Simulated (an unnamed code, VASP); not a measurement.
# Cross-check of Ta2C between VASP and the unnamed code

One calculation is typed for both programs; each brings its own data sets. How far apart do they land? The two relaxations start from unlike cells of this crystal (the structure described is the unnamed code's start), so only their ends are compared.

Main program and level: unnamed code; plane waves, with VASP 6.6.1 beside it; PBEsol with D3(BJ).

## 1. Set-up

The structure is trigonal, space group P-3m1 (No. 164). The conventional cell has a = 3.106 Å, b = 3.106 Å, c = 4.946 Å, α = 90.00°, β = 90.00°, γ = 120.00°. Nearest to Ta lie 3 C at 2.18 Å. Nearest to C lie 6 Ta at 2.18 Å. Farther neighbours are not listed.

## 2. VASP: relaxation of cell and atoms, PBEsol with D3(BJ)

The relaxed volume is the usual yardstick between codes: in a stiff, nearly cubic crystal its relative difference is about their pressure difference at one cell divided by the bulk modulus.

Lines of VASP's logs that name or quote its potential files are left out.

INCAR

```
SYSTEM = Ta2C
PREC = Accurate
ENCUT = 600
EDIFF = 1E-07
NELM = 120
ISMEAR = 0
SIGMA = 0.1
LREAL = .FALSE.
ALGO = Normal
GGA = PS
IVDW = 12
NBANDS = 19
LASPH = .TRUE.
LORBIT = 11
LWAVE = .FALSE.
LCHARG = .FALSE.
ISIF = 3
IBRION = 2
NSW = 80
EDIFFG = -0.005
GGA_COMPAT = .FALSE.
NELMIN = 4
KPAR = 2
```

POSCAR

```
Ta2C
1.0
    3.0721887139      0.0000000000      0.0000000000
   -1.5360943569      2.6605931796      0.0000000000
    0.0000000000      0.0000000000      4.8865581854
Ta C
2 1
Direct
    0.3333333333      0.6666666667      0.2544780212
    0.6666666667      0.3333333333      0.7455219788
    0.0000000000      0.0000000000      0.0000000000
```

KPOINTS

```
Automatic mesh
0
Gamma
15 15 8
0 0 0
```

The projector-augmented-wave data sets are Ta_pv and C (PBE family, release 64).

Started as:

```console
mpirun -np 2 vasp_std
```

Numbers of over 12 decimals in the logs are rounded to 6 here.

The program printed:

```text
[banner, memory and clock lines left out]
running    2 mpi-ranks, on    1 nodes
 distrk:  each k-point on    1 cores,    2 groups
 distr:  one band on    1 cores,    1 groups

 POSCAR found type information on POSCAR TaC
 POSCAR found :  2 types and       3 ions
|                                                                             |
|               ----> ADVICE to this user running VASP <----                  |
|                                                                             |
|     You enforced a specific xc type in the INCAR file but a different       |
|     [... a line on the potential file left out ...]
|     I HOPE YOU KNOW WHAT YOU ARE DOING!                                     |
|                                                                             |

 LDA part: xc-table for (Slater+PW92), standard interpolation
 POSCAR, INCAR and KPOINTS ok, starting setup
 FFT: planning ... GRIDC
 FFT: planning ... GRID_SOFT
 FFT: planning ... GRID
 WAVECAR not read
 entering main loop
       N       E                     dE             d eps       ncg     rms          rms(c)
DAV:   1     0.211492599207E+03    0.21149E+03   -0.16267E+04  7296   0.160E+03
DAV:   2    -0.318748780868E+02   -0.24337E+03   -0.23861E+03  8266   0.420E+02
DAV:   3    -0.404726810155E+02   -0.85978E+01   -0.84645E+01  9316   0.687E+01
DAV:   4    -0.405768471929E+02   -0.10417E+00   -0.10383E+00  9303   0.723E+00
DAV:   5    -0.405777181993E+02   -0.87101E-03   -0.86995E-03  8940   0.612E-01    0.295E+01
DAV:   6    -0.369501937967E+02    0.36275E+01   -0.19253E+01  8749   0.249E+01    0.129E+01
DAV:   7    -0.367345618107E+02    0.21563E+00   -0.13850E+00  8078   0.760E+00    0.593E+00
DAV:   8    -0.366922281228E+02    0.42334E-01   -0.16095E-01  8636   0.287E+00    0.535E-01
DAV:   9    -0.366881037494E+02    0.41244E-02   -0.23345E-02  8794   0.953E-01    0.175E-01
DAV:  10    -0.366877774606E+02    0.32629E-03   -0.36021E-03  9474   0.468E-01    0.583E-02
DAV:  11    -0.366877235591E+02    0.53902E-04   -0.43733E-04  8294   0.126E-01    0.284E-02
DAV:  12    -0.366877226842E+02    0.87482E-06   -0.28747E-05  8307   0.394E-02    0.633E-03
DAV:  13    -0.366877225124E+02    0.17185E-06   -0.31385E-06  8529   0.128E-02    0.419E-03
DAV:  14    -0.366877222852E+02    0.22713E-06   -0.91416E-07  8883   0.643E-03    0.585E-04
DAV:  15    -0.366877222919E+02   -0.66252E-08   -0.26669E-08  4337   0.131E-03
   1 F= -.38339636E+02 E0= -.38338137E+02  d E =-.383396E+02
 curvature:   0.00 expect dE= 0.000E+00 dE for cont linesearch  0.000E+00
 trial: gam= 0.00000 g(F)=  0.192E-06 g(S)=  0.597E-05 ort = 0.000E+00 (trialstep = 0.100E+01)
 search vector abs. value=  0.616E-05
 bond charge predicted
       N       E                     dE             d eps       ncg     rms          rms(c)
DAV:   1    -0.366885983069E+02   -0.87602E-03   -0.11588E-03  7437   0.375E-01    0.571E-02
DAV:   2    -0.366885741763E+02    0.24131E-04   -0.47597E-05  7572   0.642E-02    0.240E-02
DAV:   3    -0.366885669900E+02    0.71863E-05   -0.21515E-05  8070   0.406E-02    0.496E-03
DAV:   4    -0.366885668007E+02    0.18932E-06   -0.51644E-07  8710   0.587E-03    0.291E-03
DAV:   5    -0.366885665285E+02    0.27226E-06   -0.10796E-07  4357   0.266E-03    0.763E-04
DAV:   6    -0.366885664467E+02    0.81794E-07   -0.26763E-08  3903   0.137E-03
   2 F= -.38339630E+02 E0= -.38338132E+02  d E =0.626910E-05
 trial-energy change:    0.000006  1 .order    0.000005   -0.000006    0.000017
 step:   0.2236(harm=  0.2696)  dis= 0.00002  next Energy=   -38.339637 (dE=-0.677E-06)
 bond charge predicted
       N       E                     dE             d eps       ncg     rms          rms(c)
DAV:   1    -0.366879310917E+02    0.63544E-03   -0.69778E-04  7395   0.291E-01    0.444E-02
DAV:   2    -0.366879164108E+02    0.14681E-04   -0.28652E-05  7473   0.498E-02    0.187E-02
DAV:   3    -0.366879126352E+02    0.37756E-05   -0.13022E-05  8031   0.316E-02    0.388E-03
DAV:   4    -0.366879128056E+02   -0.17040E-06   -0.30774E-07  8077   0.455E-03    0.224E-03
DAV:   5    -0.366879130185E+02   -0.21288E-06   -0.68011E-08  4005   0.214E-03    0.589E-04
DAV:   6    -0.366879130851E+02   -0.66601E-07   -0.16346E-08  3786   0.109E-03
   3 F= -.38339637E+02 E0= -.38338138E+02  d E =-.639391E-06
 curvature:  -0.13 expect dE=-0.392E-07 dE for cont linesearch -0.246E-07
 trial: gam=-0.12509 g(F)=  0.143E-08 g(S)=  0.290E-06 ort = 0.106E-05 (trialstep = 0.845E+00)
 search vector abs. value=  0.122E-06
 reached required accuracy - stopping structural energy minimisation
```

Parts of OUTCAR (step 2):

```text
ion  position               nearest neighbor table
   1  0.333  0.667  0.254-   3 2.17   3 2.17   3 2.17   2 2.98   2 2.98   2 2.98   2 3.05   2 3.05
                             2 3.05
   2  0.667  0.333  0.746-   3 2.17   3 2.17   3 2.17   1 2.98   1 2.98   1 2.98   1 3.05   1 3.05
                             1 3.05
   3  0.000  0.000  0.000-   1 2.17   2 2.17   2 2.17   1 2.17   2 2.17   1 2.17

  LATTYP: Found a hexagonal cell.
 ALAT       =     3.0721887139
 C/A-ratio  =     1.5905787829

 Subroutine GETGRP returns: Found 12 space group operations
 (whereof 12 operations were pure point group operations)

The static configuration has the point symmetry D_3d.

 Found    192 irreducible k-points:

   k-points           NKPTS =    192   k-points in BZ     NKDIM =    192   number of bands    NBANDS=     19

   dimension x,y,z NGX =    28 NGY =   28 NGZ =   40
   dimension x,y,z NGXF=    56 NGYF=   56 NGZF=   80

   ENCUT  =  600.0 eV  44.10 Ry    6.64 a.u.   6.14  6.14  9.76*2*pi/ulx,y,z

   NELECT =      26.0000    total number of electrons

 k-points in reciprocal lattice and weights: Automatic mesh
   0.00000000  0.00000000  0.00000000       0.001
   0.06666667  0.00000000  0.00000000       0.003
   0.13333333  0.00000000  0.00000000       0.003
   0.20000000  0.00000000  0.00000000       0.003
   0.26666667  0.00000000  0.00000000       0.003
   0.33333333  0.00000000  0.00000000       0.003
   0.40000000  0.00000000  0.00000000       0.003
   0.46666667  0.00000000  0.00000000       0.003
   0.06666667  0.06666667  0.00000000       0.003
[...]
0.33333333  0.26666667  0.50000000       0.007
   0.33333333  0.33333333  0.50000000       0.001

 Edisp (eV)   -1.65106

 average (electrostatic) potential at core
       1 -35.5083       2 -35.5083       3 -48.1246

 E-fermi :   6.6792

 k-point     1 :       0.0000    0.0000    0.0000
  band No.  band energies     occupation
    ...
      8      -0.2977      2.00000
      9       3.0646      2.00000
     10       3.0646      2.00000
     11       3.7254      2.00000
     12       6.6671      1.13613
     13       7.2052      0.00000
     14       7.2052      0.00000
     15       7.8544      0.00000
     16       7.8544      0.00000
     17       9.0834      0.00000
    ...

 k-point     2 :       0.0667    0.0000    0.0000
  band No.  band energies     occupation
    ...
      7      -6.3249      2.00000
      8      -0.1655      2.00000
      9       2.5841      2.00000
     10       3.0821      2.00000
     11       4.0081      2.00000
     12       6.7487      0.32581
     13       6.8051      0.07487
     14       7.3353      0.00000
     15       7.5777      0.00000
     16       7.6640      0.00000
    ...

 k-point     3 :       0.1333    0.0000    0.0000
  band No.  band energies     occupation
    ...
      8       0.2049      2.00000
      9       1.8443      2.00000
     10       3.1072      2.00000
     11       4.2219      2.00000
     12       5.9387      2.00000
     13       6.7564      0.27513
     14       7.4452      0.00000
     15       7.4926      0.00000
     16       7.7241      0.00000
     17       9.7065      0.00000
    ...

 Edisp (eV)   -1.65172

  Total       0.00015     0.00015     0.00424     0.00000    -0.00000    -0.00000
  in kB       0.00583     0.00583     0.17017     0.00000    -0.00000    -0.00000
  external pressure =        0.06 kB  Pullay stress =        0.00 kB

  energy-cutoff  :      600.00
  volume of cell :       39.95
      direct lattice vectors                 reciprocal lattice vectors
     3.072280772  0.000000000 -0.000000000     0.325491084  0.187922386  0.000000000
    -1.536140386  2.660672905  0.000000000    -0.000000000  0.375844772  0.000000000
     0.000000000  0.000000000  4.886825882     0.000000000 -0.000000000  0.204631805

 POSITION                                       TOTAL-FORCE (eV/Angst)
 -----------------------------------------------------------------------------------
     -0.00000      1.77378      1.24360         0.000000      0.000000     -0.000122
      1.53614      0.88689      3.64322        -0.000000     -0.000000      0.000122
      0.00000      0.00000      4.88683         0.000000     -0.000000      0.000000
 -----------------------------------------------------------------------------------
    total drift:                                0.000000     -0.000000      0.000000

  FREE ENERGIE OF THE ION-ELECTRON SYSTEM (eV)
  ---------------------------------------------------
  free  energy   TOTEN  =       -38.3396370490 eV

  energy  without entropy=      -38.3366397072  energy(sigma->0) =      -38.33813838

 reached required accuracy - stopping structural energy minimisation

 total charge
# of ion       s       p       d       tot
------------------------------------------
    1        0.340   6.268   2.373   8.981
    2        0.340   6.268   2.373   8.981
    3        0.878   1.599   0.000   2.477
--------------------------------------------------
tot          1.558  14.134   4.746  20.438

[... 3 further parts left out ...]
```

CONTCAR:

```
Ta2C
   1.00000000000000
     3.0722807723815841    0.0000000000000017   -0.0000000000000000
    -1.5361403861407892    2.6606729045574484    0.0000000000000000
     0.0000000000000000    0.0000000000000000    4.8868258819590080
  Ta              C
     2     1
Direct
     0.3333333332999970    0.6666666667000030    0.2544811354269296
     0.6666666667000030    0.3333333332999970    0.7455188645730704
     0.0000000000000000    0.0000000000000000    1.0000000000000000
```

Dispersion corrections of this kind ignore metallic screening and tend to overbind metals. The run keeps the 12 symmetry operations of its start, so it cannot find a distortion of lower symmetry.

[end of part 1 of 2]

[Lines on the potential files, build, host, timing and source positions are cut from VASP's logs without a mark.]

[Logs are printed without paths, hosts, clocks, repeated set-up lines and the standing remarks that a program may print on its own settings, such as how far it seeks lower states.]

[Hosts, paths, dates, database ids (printed as entryN), source tags and the programs' standing remarks are cut or masked in the printed files.]

[VASP runs that did not converge can be left out without a line of their own.]
